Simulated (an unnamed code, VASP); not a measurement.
## ZrO2 in two plane-wave programs

One calculation is typed for both programs; each brings its own data sets. How far apart do they land? The structure shown is the end of the unnamed-code relaxation below.

Method: plane waves, with VASP 6.6.1 beside it; PBEsol, in the unnamed code.

## 1. The structure

The structure is orthorhombic, space group Pbcm (No. 57). Conventional cell: a = 4.917 Å, b = 5.127 Å, c = 4.600 Å, α = 90.00°, β = 90.00°, γ = 90.00°. Nearest to Zr lie 8 O at 1.99 to 2.43 Å. Nearest to O lie 4 Zr at 1.99 to 2.43 Å. O has 4 Zr at 2.05 to 2.13 Å nearest. Farther neighbours and most contacts between anions are not listed.

## 2. The unnamed code: relaxation, PBEsol

The unnamed code runs on its PAW soft_1 files.

This run makes the geometry at which the two programs are then compared.

The input, input.yaml:

```yaml
crystal:
  lattice:
    - [5.2566994738, 0.0, 0.0]
    - [0.0, 5.0502206091, 0.0]
    - [0.0, 0.0, 5.0705103706]
  atoms:
    - { symbol: Zr, position: [0.9687236364, 0.7328301491, 0.752678132] }
    - { symbol: Zr, position: [0.0312763636, 0.2671698509, 0.252678132] }
    - { symbol: Zr, position: [0.4687236364, 0.2671698509, 0.752678132] }
    - { symbol: Zr, position: [0.5312763636, 0.7328301491, 0.252678132] }
    - { symbol: O, position: [0.6328833189, 0.9300572921, 0.8914034608] }
    - { symbol: O, position: [0.3671166811, 0.0699427079, 0.3914034608] }
    - { symbol: O, position: [0.1328833189, 0.0699427079, 0.8914034608] }
    - { symbol: O, position: [0.8671166811, 0.9300572921, 0.3914034608] }
    - { symbol: O, position: [0.7681275413, 0.4618930864, -8.15927e-05] }
    - { symbol: O, position: [0.2318724587, 0.5381069136, 0.4999184073] }
    - { symbol: O, position: [0.2681275413, 0.5381069136, -8.15927e-05] }
    - { symbol: O, position: [0.7318724587, 0.4618930864, 0.4999184073] }
kpoints:
  mp_grid: { grid: [5, 6, 6] }
scf:
  occupations: { method: fermi_dirac, width: 0.02 }
hamiltonian:
  xc: pbesol
  pseudopotentials: { kind: paw, paw: { folder: soft_1 }, xc_functional: pbe }
basis:
  ecutwfc: 600
output:
  forces: true
  stress: true
relax:
  f_tol: 0.005
  max_steps: 70
  cell: { stress_tol: 0.02, p_target: 30 }
```

Run with:

```sh
$ dft run input.yaml --threads 4 --pin off --max-ram 10240MiB --backend cpu --events-out ev --progress --plain --runs-dir out
```

Numbers of over 12 decimals in the logs are rounded to 6 here.

Output:

```text
Engine: dft, x86_64-unknown-linux-gnu
Pseudopotentials: kind: paw
Pseudopotential: Zr, paw, valence charge 12, recommended cutoff 420 eV (normal), soft_1/Zr.paw
Pseudopotential: O, paw, valence charge 6, recommended cutoff 420 eV (normal), soft_1/O.paw
Functional definition: PBEsol
  exchange = pbesol_x
  correlation = pbesol_c
Crystal: 12 atoms, lattice volume = 134.609 Å³
Basis set: ecut = 600 eV, 4505 PW (Γ), exchange–correlation on 90×90×90 points (8 copies of the dense FFT grid, shifted against one another)
Bands: 60, of which v1, the nominal top of the filled ones, is band 48 counted from 1 (47 counted from 0)
Symmetry: 4 space group operations
Space group: Pca21 (ITA 29), of the structure as read, at distance tolerance 5.1e-5 Å
k-points: 48 of 180 (time reversal used)
Non-local potential: Zr, projectors of the file, l = 0: 3, l = 1: 2, l = 2: 2, l = 3: 1
Non-local potential: O, projectors of the file, l = 0: 2, l = 1: 2, l = 2: 1
PAW form: soft (Blöchl's): semilocal exchange-correlation on the pseudo side does not see the compensation charge
PAW frozen core: Zr, regenerated for the run's functional, and the local potential with it (the file was generated under x = pbe(κ = 0.804, μ = 0.219515), c = pbe(β = 0.066725))
PAW frozen core: O, regenerated for the run's functional, and the local potential with it (the file was generated under x = pbe(κ = 0.804, μ = 0.219515), c = pbe(β = 0.066725))
PAW one-centre angular grid: Zr, 590 points (default); XC on 64 Gauss nodes
PAW one-centre angular grid: O, 110 points (default); XC on 64 Gauss nodes
Initial density: superposition of atomic densities (chi_scale 0.1, normalization cell, long waves kept (reshape's long-wave potential 0.01 eV rms))
Initial wavefunctions: pseudopotential atomic-orbital guess
Functional: x = pbesol(κ = 0.804, μ = 0.123457), c = pbesol(β = 0.046)
SCF iter   1: F=—  HF=-21023.271561 eV  |F-HF|=—  |Δ(HF+E_count)|=         —  Δρ=5.27e-2  dr2=3.10e0  ethr=3.10e-3  ⟨swp⟩=6.1  Hψ=10761  notcnv=0  defer=1
preconditioner: auto → Resta (q_TF=auto, 2.579 Å⁻¹)  ε∞=4.2  [insulator: Δε(μ)=3.780 eV  Ē_g=16.765 eV  σ=0.020 eV  W_gap=1.00  n_scr=32 (ndim 8)  ℏωp=30.0 eV  f_vac=0.000  D(μ)=0.00/eV (n_scr^D=0)  ε∞_Penn≈4.2]
SCF iter   2: F=—  HF=-21023.097855 eV  |F-HF|=—  |Δ(HF+E_count)|=   1.74e-1  Δρ=3.11e-2  dr2=9.65e-1  ethr=3.10e-3  ⟨swp⟩=2.0  Hψ=3624  notcnv=0  defer=264
SCF iter   3: F=—  HF=-21023.083379 eV  |F-HF|=—  |Δ(HF+E_count)|=   1.45e-2  Δρ=1.41e-2  dr2=2.73e-1  ethr=1.01e-3  ⟨swp⟩=2.1  Hψ=4064  notcnv=0  defer=264
SCF iter   4: F=—  HF=-21023.030850 eV  |F-HF|=—  |Δ(HF+E_count)|=   5.25e-2  Δρ=2.93e-3  dr2=9.01e-3  ethr=2.85e-4  ⟨swp⟩=2.0  Hψ=4587  notcnv=0  defer=266
SCF iter   5: F=—  HF=-21023.036237 eV  |F-HF|=—  |Δ(HF+E_count)|=   5.39e-3  Δρ=7.73e-4  dr2=6.46e-4  ethr=9.38e-6  ⟨swp⟩=2.0  Hψ=4190  notcnv=0  defer=266
SCF iter   6: F=—  HF=-21023.036423 eV  |F-HF|=—  |Δ(HF+E_count)|=   1.86e-4  Δρ=6.07e-4  dr2=4.03e-4  ethr=6.73e-7  ⟨swp⟩=2.0  Hψ=4167  notcnv=0  defer=266
SCF iter   7: F=—  HF=-21023.036367 eV  |F-HF|=—  |Δ(HF+E_count)|=   5.55e-5  Δρ=8.44e-5  dr2=8.52e-6  ethr=4.20e-7  ⟨swp⟩=2.0  Hψ=3947  notcnv=0  defer=266
SCF iter   8: F=—  HF=-21023.036261 eV  |F-HF|=—  |Δ(HF+E_count)|=   1.06e-4  Δρ=1.41e-5  dr2=2.42e-7  ethr=8.88e-9  ⟨swp⟩=2.0  Hψ=4270  notcnv=0  defer=266
SCF iter   9: F=-21023.036261 eV  HF=-21023.036261 eV  |F-HF|=1.80e-9  |Δ(HF+E_count)|=   2.74e-7  Δρ=2.52e-6  dr2=8.16e-9  ethr=1.04e-10  ⟨swp⟩=4.1  Hψ=9989  notcnv=0
SCF 1 converged in 9 iterations: F = -21023.036261 eV  dr2 = 8.16e-9
  greatest PAW one-centre occupation: 0.996 electrons in one spin orbital (limit 2), on the Zr atom at site 0 (counted from 0), in its partial waves of l = 0
relax step   1: F+E_penalty+E_count = -21023.03626133 eV  Δ(F+E_penalty+E_count) = +0.000e0 eV  max|allowed force component| = 3.894e-4 eV/Å  Δτ_max = 0.0000 Å  P = -0.001 GPa  Ω = 134.609 Å³  (9 SCF iters, dr2 threshold 1.00e-7 eV, accepted)
[...]
relax step   7: F+E_penalty+E_count = -21021.25819078 eV  Δ(F+E_penalty+E_count) = +4.493e-2 eV  max|allowed force component| = 1.550e-2 eV/Å  Δτ_max = 0.0346 Å  P = +30.005 GPa  Ω = 115.971 Å³  energy of the carried Pulay correction = +1.760e-3 eV  (6 SCF iters, dr2 threshold 1.20e-6 eV, accepted)
[...]
relax step   8: F+E_penalty+E_count = -21021.26798841 eV  Δ(F+E_penalty+E_count) = -9.798e-3 eV  max|allowed force component| = 1.827e-2 eV/Å  Δτ_max = 0.0042 Å  P = +29.959 GPa  Ω = 116.023 Å³  energy of the carried Pulay correction = +1.754e-3 eV  (5 SCF iters, dr2 threshold 1.20e-7 eV, accepted)
[...]
relax step   9: F+E_penalty+E_count = -21021.26230413 eV  Δ(F+E_penalty+E_count) = +5.684e-3 eV  max|allowed force component| = 1.140e-3 eV/Å  Δτ_max = 0.0008 Å  P = +30.002 GPa  Ω = 115.992 Å³  energy of the carried Pulay correction = +1.757e-3 eV  (4 SCF iters, dr2 threshold 9.23e-8 eV, accepted)
[...]
relax step  10: F+E_penalty+E_count = -21021.26108830 eV  Δ(F+E_penalty+E_count) = +1.216e-3 eV  max|allowed force component| = 1.218e-3 eV/Å  Δτ_max = 0.0000 Å  P = +29.998 GPa  Ω = 115.992 Å³  stress off target by 9.79e-3 GPa  SCF on the basis re-selected at this cell (its energy is not comparable with the rows above)  (6 SCF iters)
basis re-selected at this cell: Δ(F+E_penalty+E_count) = +1.216e-3 eV, ΔP = -0.004 GPa vs the last step (what re-selecting the basis moved, of the pressure what is left beyond the Pulay correction that the steps carried, after the strain that the cell walked since its last selection, with what the two solves' SCF thresholds leave and, on support functions, any second-order correction that the steps lacked; it is no measure of the basis error at this ecutwfc). The dense FFT grid was sized anew with the basis: this SCF ran on 45×40×40 points, the steps before it on 45×45×45, so part of this shift can come from that change (see relax.cell in the input reference). [rest of the remark cut]
SCF converged after 6 iterations
Free energy (F): -21021.261088 eV
Harris-Foulkes:  -21021.261088 eV  (|F-HF|=1.09e-11)
Internal energy: -21021.261088 eV  (E = F + TS)
E sigma→0 (E₀):  -21021.261088 eV
Fermi energy:    15.869157 eV
--- Per-component energies (eV) ---
  E_band       = -57.293529
  E_kinetic    = 2656.142700
  E_local      = -3944.691364  (includes V_loc(G=0)·N_el)
  E_nonlocal   = 720.807537
  E_hartree    = 1360.562921
  E_xc         = -1198.137103
  E_vxc        = -1479.177885  (∫ρ·V_xc dr)
  E_paw        = -12897.711753  (= ΣΔE_a)
  E_vpaw       = -731.501857  (= ΣTr[D̂ρ^β])
  E_aug_tail   = 0.001523  (compensation charges beyond the density's cutoff)
  E_ewald      = -7719.180737
  E_core_change = 0.945187  (= ΣΔE_core)
  E_smearing   = -0.000000  (= −TS)
  E_closure    = 0.000000  (closes the sum)
  Σ components = -21021.261088   (vs F -21021.261088, Δ=0.00e0)
--- Forces (eV/Å), atoms counted from 1 ---
  atom   1  Zr     0.00104490     0.00096102    -0.00008434
  atom   2  Zr    -0.00104490    -0.00096102    -0.00008434
  atom   3  Zr     0.00104490    -0.00096102    -0.00008434
  atom   4  Zr    -0.00104490     0.00096102    -0.00008434
  atom   5  O     -0.00041239     0.00114006     0.00005573
  atom   6  O      0.00041239    -0.00114006     0.00005573
  atom   7  O     -0.00041239    -0.00114006     0.00005573
  atom   8  O      0.00041239     0.00114006     0.00005573
  atom   9  O     -0.00012420    -0.00121781     0.00002864
  atom  10  O      0.00012420     0.00121781     0.00002864
  atom  11  O     -0.00012420     0.00121781     0.00002864
  atom  12  O      0.00012420    -0.00121781     0.00002864
  max |Σ_I F_I| component: 1.10e-7 eV/Å
--- Stress (GPa, compression-positive) ---
       30.003359       0.000000       0.000000
        0.000000      29.999353       0.000000
        0.000000       0.000000      29.990209
  P = ⅓ Tr σ = 29.9976 GPa (299.976 kbar)
--- Relaxed structure (9 steps of the walk, 9 accepted, 1 SCFs on fresh bases) ---
  F+E_penalty+E_count = -21021.26108830 eV   max|allowed force component| = 1.218e-3 eV/Å   (the final SCF, on the basis selected at the relaxed cell)
  cell:  # Å, volume = 115.9917 Å³
    - [5.127482, 0.0, 0.0]
    - [0.0, 4.917289, 0.0]
    - [0.0, 0.0, 4.600415]
  atoms:
    - { symbol: Zr, position: [0.969002, 0.733661, 0.798010] }
    - { symbol: Zr, position: [0.030998, 0.266339, 0.298010] }
    - { symbol: Zr, position: [0.469002, 0.266339, 0.798010] }
    - { symbol: Zr, position: [0.530998, 0.733661, 0.298010] }
    - { symbol: O, position: [0.590041, 0.882157, 0.797981] }
    - { symbol: O, position: [0.409959, 0.117843, 0.297981] }
    - { symbol: O, position: [0.090041, 0.117843, 0.797981] }
    - { symbol: O, position: [0.909959, 0.882157, 0.297981] }
    - { symbol: O, position: [0.750002, 0.450010, 0.048009] }
    - { symbol: O, position: [0.249998, 0.549990, 0.548009] }
    - { symbol: O, position: [0.250002, 0.549990, 0.048009] }
    - { symbol: O, position: [0.749998, 0.450010, 0.548009] }
```

Together with a second run for the bands (not shown), it took 1.8 min on 4 threads of AMD EPYC 7B13 (Zen 3), shared host.

(Continued in part 2 of 2.)

[Lines on the potential files, build, host, timing and source positions are cut from VASP's logs without a mark.]

[Logs are printed without paths, hosts, clocks, repeated set-up lines and the standing remarks that a program may print on its own settings, such as how far it seeks lower states.]

[Hosts, paths, dates, database ids (printed as entryN), source tags and the programs' standing remarks are cut or masked in the printed files.]

[VASP runs that did not converge can be left out without a line of their own.]
